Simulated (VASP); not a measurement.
Wanted: the native input for a VASP 6.6.1 run.

```yaml
Task: single point
Functional: r2SCAN
Potentials_or_basis: VASP PAW PBE potentials, release 64 (Yb, B)
Cutoff: 900 eV
k_mesh: 17 × 17 × 13
Occupations: fermi-dirac, width 0.1 eV
Spin: collinear spin, ferromagnetic start
Starting_moments: "[1.0, 0.0, 0.0] μB"
Further_INCAR_settings: ADDGRID = False; ALGO = Normal; EDIFF = 1e-08; NBANDS = 26
```

The structure of YbB2 lies in POSCAR:

```
YbB2
1.0
    3.2503000000      0.0000000000      0.0000000000
   -1.6251500000      2.8148423699      0.0000000000
    0.0000000000      0.0000000000      3.7315000000
Yb B
1 2
Direct
    0.0000000000      0.0000000000      0.0000000000
    0.6666666667      0.3333333333      0.5000000000
    0.3333333333      0.6666666667      0.5000000000
```

The input as run:

INCAR

```
ADDGRID = False
ALGO = Normal
EDIFF = 1E-8
ENCUT = 900
ISIF = 2
ISMEAR = -1
ISPIN = 2
LASPH = True
LCHARG = False
LMAXMIX = 6
LMIXTAU = True
LORBIT = 11
LREAL = False
LWAVE = False
MAGMOM = 1 0 0
METAGGA = R2SCAN
NBANDS = 26
NELM = 100
PREC = Accurate
SIGMA = 0.1
```

KPOINTS

```
k-points
0
Gamma
  17 17 13
```

Potentials or basis: VASP PAW PBE potentials, release 64 (Yb, B).

Command:

```bash
$ cat potpaw_PBE.64/Yb/POTCAR potpaw_PBE.64/B/POTCAR > POTCAR
$ mpirun -np 1 vasp_std > vasp.out
```

Results of the run:

```yaml
Pressure: 2.6 GPa
Band_gap_on_the_k_mesh: none (metal or under the smearing width)
Net_moment: -0.43 μB per cell
Site_moments: Yb -0.42; B -0.00 μB
Valence_electrons_inside_the_program's_atomic_spheres: Yb 22.22; B 1.85
```

Caveat: the PAW data sets were made with another functional, which shifts forces and pressure a little; spin-orbit coupling is left out, which moves the levels of the heavy elements; without U or exact exchange the f levels are misplaced, which can close gaps and shift moments and volumes.

Run time: 66 min on 1 thread of Intel(R) Xeon(R) 6975P-C (Granite Rapids), on a shared host, peak memory 0.86 GiB.
